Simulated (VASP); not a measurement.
**Lattice of TiSi2 (Zhiqinite) across functionals and dispersion corrections**

How close do the usual functionals, with and without dispersion, come to the cell of TiSi2 (Zhiqinite)? The levels: LDA, PBEsol, PBE, r2SCAN, PBE + D3(BJ), r2SCAN + rVV10, revPBE + D3(BJ) and optB86b-vdW. The start is a cell from a database of measured crystal structures.

Method: LDA; plane waves and PAW (Ti_sv, Si), in the first sound run; inputs show where later runs differ, in VASP 6.6.1.

The database entry behind the starting cell is an old determination (1939), so it need not match the best structure at ambient conditions.

### 1. The starting structure

Before any relaxation, the start is as follows. Symmetry: Fddd, No. 70, orthorhombic system. Conventional cell: a = 4.773 Å, b = 8.236 Å, c = 8.523 Å, α = 90.00°, β = 90.00°, γ = 90.00°. Nearest to Ti lie 10 Si at 2.54 to 2.75 Å. Nearest to Si lie 5 Ti at 2.54 to 2.75 Å and 5 Si at 2.54 to 2.75 Å. Farther neighbours are not listed.

Coordinates:

```xyz
6
Lattice="0.0000 4.1180 4.2615 2.3865 0.0000 4.2615 2.3865 4.1180 0.0000" Properties=species:S:1:pos:R:3 pbc="T T T"
Ti    3.5797    6.1770    6.3922
Ti    2.3865    4.1180    4.2615
Si    1.1932    0.6836    2.1307
Si    1.1932    3.4344    2.1307
Si    2.3865    1.3754    4.2615
Si    2.3865    6.8606    4.2615
```

### 2. Relaxation with LDA

The start need not lie at this functional's minimum. ISIF = 3 frees volume, shape and positions, and EDIFFG sets the threshold on forces and stress at which the search stops. LDA, the lowest rung, knows the local density alone.

INCAR

```
SYSTEM = TiSi2
PREC = Accurate
ENCUT = 520
EDIFF = 1E-06
NELM = 100
ISMEAR = -1
SIGMA = 0.05
LREAL = .FALSE.
ALGO = Normal
GGA = CA
NBANDS = 26
LASPH = .TRUE.
LORBIT = 11
LWAVE = .FALSE.
LCHARG = .FALSE.
KPAR = 4
IBRION = 2
NSW = 60
ISIF = 3
EDIFFG = -0.01
```

POSCAR

```
TiSi2
1.0
    0.0000000000      4.1180000000      4.2615000000
    2.3865000000      0.0000000000      4.2615000000
    2.3865000000      4.1180000000      0.0000000000
Ti Si
2 4
Direct
    0.7500000000      0.7500000000      0.7500000000
    0.5000000000      0.5000000000      0.5000000000
    0.0830000000      0.4170000000      0.0830000000
    0.4170000000      0.0830000000      0.4170000000
    0.1670000000      0.8330000000      0.1670000000
    0.8330000000      0.1670000000      0.8330000000
```

KPOINTS

```
Automatic mesh
0
Gamma
6 6 6
0 0 0
```

Potentials, in the order of the species: Ti_sv and Si (PBE family, release 64).

Run with:

```
$ mpirun -np 4 vasp_std
```

The program printed:

```text
[banner, memory and clock lines left out]
running    4 mpi-ranks, on    1 nodes
 distrk:  each k-point on    1 cores,    4 groups
 distr:  one band on    1 cores,    1 groups

 POSCAR found type information on POSCAR TiSi
 POSCAR found :  2 types and       6 ions
|                                                                             |
|               ----> ADVICE to this user running VASP <----                  |
|                                                                             |
|     You enforced a specific xc type in the INCAR file but a different       |
|     [... a line on the potential file left out ...]
|     I HOPE YOU KNOW WHAT YOU ARE DOING!                                     |
|                                                                             |

 LDA part: xc-table for (Slater(with rela. corr.)+CA(PZ))
 , standard interpolation
 POSCAR, INCAR and KPOINTS ok, starting setup
 FFT: planning ... GRIDC
 FFT: planning ... GRID_SOFT
 FFT: planning ... GRID
 WAVECAR not read
 entering main loop
       N       E                     dE             d eps       ncg     rms          rms(c)
DAV:   1     0.385169979531E+03    0.38517E+03   -0.19180E+04  2392   0.164E+03
DAV:   2     0.615820646644E-01   -0.38511E+03   -0.37855E+03  2398   0.465E+02
DAV:   3    -0.449929811877E+02   -0.45055E+02   -0.44097E+02  4164   0.130E+02
DAV:   4    -0.482641083145E+02   -0.32711E+01   -0.32588E+01  3352   0.325E+01
DAV:   5    -0.484611897702E+02   -0.19708E+00   -0.19703E+00  3716   0.680E+00    0.190E+01
DAV:   6    -0.454843124163E+02    0.29769E+01   -0.38804E+01  3476   0.456E+01    0.636E+00
DAV:   7    -0.449053941378E+02    0.57892E+00   -0.77093E+00  3276   0.203E+01    0.493E+00
DAV:   8    -0.448271036465E+02    0.78290E-01   -0.76831E-01  3322   0.678E+00    0.901E-01
DAV:   9    -0.448204899073E+02    0.66137E-02   -0.10634E-01  3434   0.278E+00    0.446E-01
DAV:  10    -0.448209632028E+02   -0.47330E-03   -0.40070E-03  3174   0.540E-01    0.151E-01
DAV:  11    -0.448209386861E+02    0.24517E-04   -0.24406E-03  3838   0.375E-01    0.104E-01
DAV:  12    -0.448208953945E+02    0.43292E-04   -0.60394E-04  3438   0.194E-01    0.107E-02
DAV:  13    -0.448208944268E+02    0.96773E-06   -0.26025E-05  3330   0.471E-02    0.126E-02
DAV:  14    -0.448208939422E+02    0.48452E-06   -0.34004E-06  3000   0.156E-02
   1 F= -.44820894E+02 E0= -.44813608E+02  d E =-.448209E+02
 curvature:   0.00 expect dE= 0.000E+00 dE for cont linesearch  0.000E+00
 trial: gam= 0.00000 g(F)=  0.202E-02 g(S)=  0.119E+00 ort = 0.000E+00 (trialstep = 0.100E+01)
 search vector abs. value=  0.121E+00
 bond charge predicted
       N       E                     dE             d eps       ncg     rms          rms(c)
DAV:   1    -0.458400824338E+02   -0.10192E+01   -0.24465E+01  3630   0.545E+01    0.915E+00
DAV:   2    -0.450013094106E+02    0.83877E+00   -0.92698E+00  3614   0.269E+01    0.254E+00
DAV:   3    -0.448242549651E+02    0.17705E+00   -0.13280E+00  3420   0.806E+00    0.137E+00
DAV:   4    -0.448058723875E+02    0.18383E-01   -0.26869E-01  3766   0.364E+00    0.670E-01
DAV:   5    -0.448133203788E+02   -0.74480E-02   -0.25981E-02  3384   0.129E+00    0.307E-01
DAV:   6    -0.448213450020E+02   -0.80246E-02   -0.16158E-02  3736   0.494E-01    0.163E-01
DAV:   7    -0.448220987085E+02   -0.75371E-03   -0.35901E-03  3848   0.327E-01    0.362E-02
DAV:   8    -0.448220822078E+02    0.16501E-04   -0.20051E-04  3306   0.909E-02    0.337E-02
DAV:   9    -0.448220946677E+02   -0.12460E-04   -0.45145E-05  3130   0.578E-02    0.109E-02
DAV:  10    -0.448220949934E+02   -0.32572E-06   -0.50134E-06  3022   0.142E-02
   2 F= -.44822095E+02 E0= -.44815522E+02  d E =-.120105E-02
[... from here on, the cycles between the ionic steps are left out ...]
   3 F= -.44852537E+02 E0= -.44845623E+02  d E =-.316434E-01
   4 F= -.44852530E+02 E0= -.44845622E+02  d E =-.316358E-01
   5 F= -.44854032E+02 E0= -.44847123E+02  d E =-.150272E-02
   6 F= -.44854093E+02 E0= -.44847179E+02  d E =-.156336E-02
   7 F= -.44854940E+02 E0= -.44847953E+02  d E =-.846861E-03
   8 F= -.44855123E+02 E0= -.44848084E+02  d E =-.102970E-02
   9 F= -.44855134E+02 E0= -.44848091E+02  d E =-.111442E-04
 trial-energy change:   -0.000011  1 .order   -0.000014   -0.000204    0.000175
 step:   0.5840(harm=  0.5840)  dis= 0.00052  next Energy=   -44.855178 (dE=-0.548E-04)
 bond charge predicted
       N       E                     dE             d eps       ncg     rms          rms(c)
DAV:   1    -0.448554804259E+02   -0.34688E-03   -0.76805E-03  3684   0.982E-01    0.157E-01
DAV:   2    -0.448552450567E+02    0.23537E-03   -0.31866E-03  3626   0.488E-01    0.486E-02
DAV:   3    -0.448551765171E+02    0.68540E-04   -0.49888E-04  3296   0.152E-01    0.233E-02
DAV:   4    -0.448551712389E+02    0.52781E-05   -0.68216E-05  4136   0.565E-02    0.995E-03
DAV:   5    -0.448551738732E+02   -0.26343E-05   -0.59112E-06  3070   0.167E-02    0.529E-03
DAV:   6    -0.448551758934E+02   -0.20202E-05   -0.58042E-06  3154   0.948E-03    0.181E-03
DAV:   7    -0.448551759776E+02   -0.84221E-07   -0.32941E-07  1398   0.364E-03
  10 F= -.44855176E+02 E0= -.44848135E+02  d E =-.531799E-04
 curvature:  -0.36 expect dE=-0.416E-05 dE for cont linesearch -0.832E-08
 trial: gam= 0.07977 g(F)=  0.146E-06 g(S)=  0.115E-04 ort =-0.231E-05 (trialstep = 0.986E+00)
 search vector abs. value=  0.127E-04
 reached required accuracy - stopping structural energy minimisation
```

The job ended after 1.9 min (4 MPI ranks of Intel Xeon 6975P-C (Granite Rapids), shared host; peak memory 1 GiB).

The logs omit lines about the potential files and the build; timing stands in the text.

OUTCAR, selected parts (step 2):

```text
ion  position               nearest neighbor table
   1  0.750  0.750  0.750-   6 2.54   5 2.54   6 2.54   5 2.54   3 2.74   4 2.74   4 2.75   4 2.75
                             3 2.75   3 2.75
   2  0.500  0.500  0.500-   3 2.54   4 2.54   3 2.54   4 2.54   5 2.74   6 2.74   5 2.75   5 2.75
                             6 2.75   6 2.75
   3  0.083  0.417  0.083-   2 2.54   2 2.54   5 2.54   5 2.54   1 2.74   4 2.75   4 2.75   4 2.75
                             1 2.75   1 2.75
   4  0.417  0.083  0.417-   2 2.54   2 2.54   6 2.54   6 2.54   1 2.74   3 2.75   3 2.75   3 2.75
                             1 2.75   1 2.75
   5  0.167  0.833  0.167-   1 2.54   1 2.54   3 2.54   3 2.54   2 2.74   6 2.75   6 2.75   6 2.75
                             2 2.75   2 2.75
   6  0.833  0.167  0.833-   1 2.54   1 2.54   4 2.54   4 2.54   2 2.74   5 2.75   5 2.75   5 2.75
                             2 2.75   2 2.75

  LATTYP: Found a face centered orthorhombic cell.
 ALAT       =     4.7730000000
 B/A-ratio  =     1.7255394930
 C/A-ratio  =     1.7856693903

 Subroutine GETGRP returns: Found  8 space group operations
 (whereof  4 operations were pure point group operations)

The static configuration has the point symmetry D_2 .
 The point group associated with its full space group is D_2h.

 Found     46 irreducible k-points:

   k-points           NKPTS =     46   k-points in BZ     NKDIM =     46   number of bands    NBANDS=     26

   dimension x,y,z NGX =    48 NGY =   36 NGZ =   36
   dimension x,y,z NGXF=    96 NGYF=   72 NGZF=   72

   ENCUT  =  520.0 eV  38.22 Ry    6.18 a.u.  11.02  9.08  8.85*2*pi/ulx,y,z

   NELECT =      40.0000    total number of electrons

 k-points in reciprocal lattice and weights: Automatic mesh
   0.00000000  0.00000000  0.00000000       0.005
   0.16666667  0.00000000  0.00000000       0.037
   0.33333333 -0.00000000 -0.00000000       0.037
   0.50000000 -0.00000000  0.00000000       0.019
   0.16666667  0.16666667  0.00000000       0.009
   0.33333333  0.16666667 -0.00000000       0.037
   0.50000000  0.16666667  0.00000000       0.037
  -0.33333333  0.16666667  0.00000000       0.037
  -0.16666667  0.16666667 -0.00000000       0.019
[...]
-0.16666667  0.33333333  0.50000000       0.009
   0.00000000  0.50000000  0.50000000       0.005

 average (electrostatic) potential at core
       1 -69.1852       2 -69.1852       3 -78.2416       4 -78.2416       5 -78.2416
       6 -78.2416

 E-fermi :  10.3530

 k-point     1 :       0.0000    0.0000    0.0000
  band No.  band energies     occupation
    ...
     17       8.0211      2.00000
     18       8.3254      2.00000
     19       8.5782      2.00000
     20       8.8997      2.00000
     21       9.3343      2.00000
     22      12.3815      0.00000
     23      13.5212      0.00000
     24      13.8054      0.00000
     25      13.8388      0.00000
     26      13.8575      0.00000

 k-point     2 :       0.1667    0.0000    0.0000
  band No.  band energies     occupation
    ...
     17       8.2268      2.00000
     18       8.3649      2.00000
     19       9.0124      2.00000
     20       9.1597      2.00000
     21       9.4189      2.00000
     22      12.0887      0.00000
     23      13.2632      0.00000
     24      13.3521      0.00000
     25      13.5289      0.00000
     26      13.6801      0.00000

 k-point     3 :       0.3333   -0.0000   -0.0000
  band No.  band energies     occupation
    ...
     16       7.9366      2.00000
     17       8.4524      2.00000
     18       9.0258      2.00000
     19       9.5706      2.00000
     20       9.8043      1.99997
     21      10.5043      0.09246
     22      11.4869      0.00000
     23      12.7083      0.00000
     24      12.8851      0.00000
     25      13.1353      0.00000
    ...

  Total       -0.0117511     -0.0111658      0.0340834      0.0000000      0.0000000      0.0000000
  in kB       -0.2309862     -0.2194809      0.6699625      0.0000000      0.0000000      0.0000000
  external PRESSURE =       0.0731651 kB  Pullay stress =       0.0000000 kB

  energy-cutoff  :      520.00
  volume of cell :       81.51
      direct lattice vectors                 reciprocal lattice vectors
     0.000000000  4.078177504  4.214722010    -0.210878356  0.122603786  0.118631786
     2.371035177  0.000000000  4.214722010     0.210878356 -0.122603786  0.118631786
     2.371035177  4.078177504  0.000000000     0.210878356  0.122603786 -0.118631786

 POSITION                                       TOTAL-FORCE (eV/Angst)
 -----------------------------------------------------------------------------------
      3.55655      6.11727      6.32208         0.000000     -0.000000      0.000000
      2.37104      4.07818      4.21472        -0.000000     -0.000000     -0.000000
      1.18552      0.69197      2.10736         0.000000      0.000871     -0.000000
      1.18552      3.38621      2.10736         0.000000     -0.000871     -0.000000
      2.37104      1.34712      4.21472        -0.000000     -0.000871     -0.000000
      2.37104      6.80924      4.21472        -0.000000      0.000871     -0.000000
 -----------------------------------------------------------------------------------
    total drift:                               -0.000000     -0.000000      0.000000

  FREE ENERGIE OF THE ION-ELECTRON SYSTEM (eV)
  ---------------------------------------------------
  free  energy   TOTEN  =       -44.8551759776 eV

  energy  without entropy=      -44.8410934447  energy(sigma->0) =      -44.84813471

 reached required accuracy - stopping structural energy minimisation

 total charge
# of ion       s       p       d       tot
------------------------------------------
    1        2.182   6.181   2.138  10.500
    2        2.182   6.181   2.138  10.500
    3        0.772   0.878   0.000   1.649
    4        0.772   0.878   0.000   1.649
    5        0.772   0.878   0.000   1.649
    6        0.772   0.878   0.000   1.649
--------------------------------------------------
tot          7.450  15.872   4.276  27.598

[... 3 further parts left out ...]
```

CONTCAR:

```
TiSi2
   1.00000000000000
     0.0000000000000000    4.0781775042538397    4.2147220104257448
     2.3710351766377196    0.0000000000000000    4.2147220104257448
     2.3710351766377196    4.0781775042538397    0.0000000000000000
  Ti              Si
     2     4
Direct
     0.7500000000000000    0.7500000000000000    0.7500000000000000
     0.5000000000000000    0.5000000000000000    0.5000000000000000
     0.0848383092719751    0.4151616907280249    0.0848383092719751
     0.4151616907280249    0.0848383092719751    0.4151616907280249
     0.1651616907280248    0.8348383092719751    0.1651616907280248
     0.8348383092719751    0.1651616907280248    0.8348383092719751
```

The k-mesh is coarse for a metal. The PAW data sets were made with PBE, though LDA sets exist; this is a small mismatch. The run keeps the 8 symmetry operations of its start, so it cannot find a distortion of lower symmetry.

Relaxation path:

```tsv
step	energy less that of the first step (eV)	largest force (eV/Å)	pressure (GPa)	volume (Å³)
1	0.0000	0.1023	-4.11	83.76
2	-0.0012	0.0637	4.45	79.49
3	-0.0316	0.0845	-0.02	81.56
4	-0.0316	0.0841	0.06	81.52
5	-0.0331	0.0609	0.14	81.43
6	-0.0332	0.0551	0.15	81.41
7	-0.0340	0.0256	-0.03	81.51
8	-0.0342	0.0044	-0.16	81.59
9	-0.0342	0.0022	0.14	81.44
10	-0.0343	0.0009	0.01	81.51
```

```tsv
conventional cell, symmetrised	before	after	change
a (Å)	4.773	4.742	-0.6 %
b (Å)	8.236	8.156	-1.0 %
c (Å)	8.523	8.429	-1.1 %
volume (Å³/atom)	13.96	13.58	-2.7 %
```

The atoms that moved most (Å, as changes of fractional coordinates times the final cell):

```tsv
atom	dx	dy	dz	length
Si6	0.000	0.015	0.000	0.015
Si5	0.000	-0.015	0.000	0.015
Si3	0.000	0.015	0.000	0.015
Si4	0.000	-0.015	0.000	0.015
```

Final coordinates:

```xyz
6
Lattice="0.0000 4.0782 4.2147 2.3710 0.0000 4.2147 2.3710 4.0782 0.0000" Properties=species:S:1:pos:R:3 pbc="T T T"
Ti    3.5566    6.1173    6.3221
Ti    2.3710    4.0782    4.2147
Si    1.1855    0.6920    2.1074
Si    1.1855    3.3862    2.1074
Si    2.3710    1.3471    4.2147
Si    2.3710    6.8092    4.2147
```

Numbers from this step:

```yaml
electrons: 40
bands: 26
irreducible_k_points: 46
symmetry_operations: 8
free_energy_toten: -44.86 eV
energy_at_zero_smearing: -44.85 eV
fermi_energy: 10.35 eV
pressure: 0.007317 GPa
metallic: yes
scf_cycles_over_all_ionic_steps: 80
```

It ends with a largest force of 0.001 eV/Å and a pressure of 0.01 GPa. The volume lies -2.7 % from that of the database's start, which holds the thermal and zero-point expansion of its experiment. The conventional cell has a = 4.742, b = 8.156 and c = 8.429 Å.

[end of part 1 of 3]

[Lines on the potential files, build, host, timing and source positions are cut from VASP's logs without a mark.]

[Logs are printed without paths, hosts, clocks, repeated set-up lines and the standing remarks that a program may print on its own settings, such as how far it seeks lower states.]

[Hosts, paths, dates, database ids (printed as entryN), source tags and the programs' standing remarks are cut or masked in the printed files.]

[A measured line is paired with the nearest computed mode of its activity, which favours agreement.]

[In band tables of VASP the shares of atoms and orbitals are scaled to a sum of 1 inside the atoms' spheres.]
